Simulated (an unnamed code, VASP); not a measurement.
# InSe in two plane-wave programs, part 2 of 2

Wanted: the spread between two codes on one cell, functional and k mesh. The structure shown is the end of the unnamed-code relaxation below.

VASP 6.6.1 and the unnamed code.

So far. Step 3 (VASP: single point, PBE with D3(BJ), pair 1): The run ends at a pressure of 0.16 GPa, with forces up to 0.016 eV/Å.

## 5. The unnamed code: relaxation, PBE with D3(BJ)

Level of this step: the unnamed code beside VASP: Kohn-Sham DFT, plane waves, PBE with D3(BJ) (unnamed code).

This run makes the geometry at which the two programs are then compared. The cell compared in this pair holds 354.02 Å³, against 349.19 Å³ for the pair before.

The structure compared here is the end of the unnamed-code relaxation.

Input file input.yaml:

```yaml
crystal:
  lattice:
    - [4.02671997, 0.0, 0.0]
    - [-2.013359985, 3.4872417879, 0.0]
    - [0.0, 0.0, 25.15244915]
  atoms:
    - { symbol: In, position: [0.0, 0.0, 0.9999656] }
    - { symbol: In, position: [0.0, 0.0, 0.8878102] }
    - { symbol: In, position: [0.6666667, 0.3333333, 0.333299] }
    - { symbol: In, position: [0.6666667, 0.3333333, 0.2211436] }
    - { symbol: In, position: [0.3333333, 0.6666667, 0.6666323] }
    - { symbol: In, position: [0.3333333, 0.6666667, 0.5544769] }
    - { symbol: Se, position: [0.0, 0.0, 0.3848649] }
    - { symbol: Se, position: [0.0, 0.0, 0.1696593] }
    - { symbol: Se, position: [0.6666667, 0.3333333, 0.7181982] }
    - { symbol: Se, position: [0.6666667, 0.3333333, 0.5029926] }
    - { symbol: Se, position: [0.3333333, 0.6666667, 0.0515316] }
    - { symbol: Se, position: [0.3333333, 0.6666667, 0.8363259] }
kpoints:
  mp_grid: { grid: [8, 8, 2] }
scf:
  occupations: { method: fermi_dirac, width: 0.02 }
hamiltonian:
  xc: pbe
  pseudopotentials: { kind: paw, paw: { folder: soft_1 } }
  dispersion: d3bj
basis:
  ecutwfc: 600
output:
  forces: true
  stress: true
  write_density: true
  write_potential: true
  elf: true
  volumetric_format: npy
relax:
  f_tol: 0.005
  max_steps: 70
  cell: { stress_tol: 0.02, p_target: 0, fix: [c, alpha, beta, gamma] }
```

On the command line:

```bash
> dft run input.yaml --threads 4 --pin off --max-ram 10240MiB --backend cpu --events-out ev --progress --plain --runs-dir out
```

Numbers of over 12 decimals in the logs are rounded to 6 here.

Output:

```text
[...]
Crystal: 12 atoms, lattice volume = 353.194 Å³
Basis set: ecut = 600 eV, 11633 PW (Γ), exchange–correlation on 72×72×432 points (8 copies of the dense FFT grid, shifted against one another)
Bands: 105, of which v1, the nominal top of the filled ones, is band 87 counted from 1 (86 counted from 0)
Symmetry: 6 space group operations
[...]
- { symbol: In, position: [0.333333, 0.666667, 0.554944] }
    - { symbol: Se, position: [-3.3203999341874444e-9, 3.320399934694639e-9, 0.384134] }
    - { symbol: Se, position: [3.322877045931839e-9, -3.322877046434484e-9, 0.170384] }
    - { symbol: Se, position: [0.666667, 0.333333, 0.717467] }
    - { symbol: Se, position: [0.666667, 0.333333, 0.503717] }
    - { symbol: Se, position: [0.333333, 0.666667, 0.050800] }
    - { symbol: Se, position: [0.333333, 0.666667, 0.837051] }
[key lines of the parts left out:]
SCF converged after 6 iterations
Free energy (F): -66411.722765 eV
Fermi energy:    7.219929 eV
P = ⅓ Tr σ = -0.0964 GPa (-0.964 kbar)
```

Together with a second run for the bands (not shown), it took 17 min on 4 threads of Arm Neoverse N1, shared host.

## 6. VASP: single point, PBE with D3(BJ), pair 2

The same cell, functional, mesh and smearing now go to VASP, with its own data sets.

Input file INCAR:

```
SYSTEM = InSe
PREC = Accurate
ENCUT = 500
EDIFF = 1E-06
NELM = 120
ISMEAR = -1
SIGMA = 0.02
LREAL = .FALSE.
ALGO = Normal
GGA = PE
IVDW = 12
NBANDS = 70
LORBIT = 11
LWAVE = .FALSE.
LCHARG = .FALSE.
ISIF = 2
LASPH = .TRUE.
GGA_COMPAT = .FALSE.
EFERMI = MIDGAP
KPAR = 2
```

Input file POSCAR:

```
InSe
1.0
    4.0314089258      0.0000000000      0.0000000000
   -2.0157044629      3.4913025428      0.0000000000
    0.0000000000      0.0000000000     25.1524491500
In Se
6 6
Direct
    0.9999999968      0.0000000032      0.9995055728
    0.0000000032      0.9999999968      0.8882768521
    0.6666666635      0.3333333365      0.3328389061
    0.6666666698      0.3333333302      0.2216101854
    0.3333333302      0.6666666698      0.6661722394
    0.3333333365      0.6666666635      0.5549435187
    0.9999999967      0.0000000033      0.3841335356
    0.0000000033      0.9999999967      0.1703840729
    0.6666666633      0.3333333367      0.7174668690
    0.6666666700      0.3333333300      0.5037174062
    0.3333333300      0.6666666700      0.0508002023
    0.3333333367      0.6666666633      0.8370507395
```

Input file KPOINTS:

```
Automatic mesh
0
Gamma
8 8 2
0 0 0
```

Potentials, in the order of the species: In_d and Se (PBE family, release 64).

On the command line:

```bash
> mpirun -np 2 vasp_std
```

Output:

```text
[... set-up lines as in an earlier step ...]
 entering main loop
       N       E                     dE             d eps       ncg     rms          rms(c)
DAV:   1     0.122938922139E+04    0.12294E+04   -0.48361E+04  2800   0.176E+03
DAV:   2     0.171824508553E+03   -0.10576E+04   -0.10271E+04  2800   0.482E+02
DAV:   3    -0.265026321860E+02   -0.19833E+03   -0.18991E+03  3292   0.210E+02
DAV:   4    -0.431165008143E+02   -0.16614E+02   -0.16393E+02  3392   0.589E+01
[...]
DAV:  13    -0.424941574978E+02   -0.17972E-04   -0.27318E-05  2920   0.192E-02    0.108E-02
DAV:  14    -0.424941591043E+02   -0.16066E-05   -0.10510E-06  2202   0.102E-02    0.259E-03
DAV:  15    -0.424941597232E+02   -0.61887E-06   -0.10677E-06  2208   0.793E-03
   1 F= -.46059615E+02 E0= -.46059615E+02  d E =-.948188E-06
```

Parts of OUTCAR (step 6):

```text
 Edisp (eV)   -3.56546

  Total       0.10050     0.10050    -0.52651    -0.00000     0.00000    -0.00000
  in kB       0.45483     0.45483    -2.38284    -0.00000     0.00000    -0.00000
  external pressure =       -0.49 kB  Pullay stress =        0.00 kB

 POSITION                                       TOTAL-FORCE (eV/Angst)
 -----------------------------------------------------------------------------------
      4.03141      0.00000     25.14001        -0.000000      0.000000     -0.015948
     -2.01570      3.49130     22.34234         0.000000     -0.000000      0.015850
      2.01570      1.16377      8.37171         0.000000      0.000000     -0.015948
      2.01570      1.16377      5.57404         0.000000     -0.000000      0.015850
     -0.00000      2.32754     16.75586         0.000000      0.000000     -0.015948
      0.00000      2.32754     13.95819         0.000000     -0.000000      0.015850
      4.03141      0.00000      9.66190        -0.000000      0.000000      0.015647
     -2.01570      3.49130      4.28558        -0.000000      0.000000     -0.015548
      2.01570      1.16377     18.04605        -0.000000      0.000000      0.015647
      2.01570      1.16377     12.66973        -0.000000     -0.000000     -0.015548
     -0.00000      2.32754      1.27775        -0.000000      0.000000      0.015647
      0.00000      2.32754     21.05388        -0.000000      0.000000     -0.015548
 -----------------------------------------------------------------------------------
    total drift:                               -0.000000     -0.000000      0.000033

  FREE ENERGIE OF THE ION-ELECTRON SYSTEM (eV)
  ---------------------------------------------------
  free  energy   TOTEN  =       -46.0596154297 eV

  energy  without entropy=      -46.0596144815  energy(sigma->0) =      -46.05961496

[... 1 part as in an earlier step ...]

[... 2 further parts left out ...]
[key lines of the parts left out:]
E-fermi :   4.2043
```

The run ends at a pressure of -0.05 GPa, with forces up to 0.016 eV/Å.

## 7. Side by side

What differs besides the data sets and the points named for the pairs above, as far as they apply: the data sets hold 174 valence electrons in the unnamed code (on its PAW soft_1 files) and 114 in VASP. Total energies have different zeros and are not compared.

Both answers:

```
              quantity  unnamed  VASP  difference
        pressure (GPa)   -0.10  -0.05       -0.05
gap on the k mesh (eV)   0.364  0.351      +0.012
```

The largest component of a force difference here is 15 meV/Å. A gap on the mesh is an upper bound, since the band edges may lie between its points.

## 8. What came out

```
difference in gap on the k mesh (single point, PBE with D3(BJ), pair 1) : 0.012 eV
r.m.s. force difference (single point, PBE with D3(BJ), pair 1)         : 8.8 meV/Å
difference in gap on the k mesh (single point, PBE with D3(BJ), pair 2) : 0.012 eV
r.m.s. force difference (single point, PBE with D3(BJ), pair 2)         : 8.7 meV/Å
```

What this shows: The r.m.s. force difference is 8.8 meV/Å (single point, PBE with D3(BJ), pair 1), within the 12 meV/Å picked in this series as the mark of a large difference. The data sets hold unlike numbers of valence electrons (174 in the unnamed code and 114 in VASP), so part of the differences may come from the potentials. How closely two codes agree says nothing of how well the functional describes the real material.

[Lines on the potential files, build, host, timing and source positions are cut from VASP's logs without a mark.]

[Logs are printed without paths, hosts, clocks, repeated set-up lines and the standing remarks that a program may print on its own settings, such as how far it seeks lower states.]

[Hosts, paths, dates, database ids (printed as entryN), source tags and the programs' standing remarks are cut or masked in the printed files.]

[VASP runs that did not converge can be left out without a line of their own.]
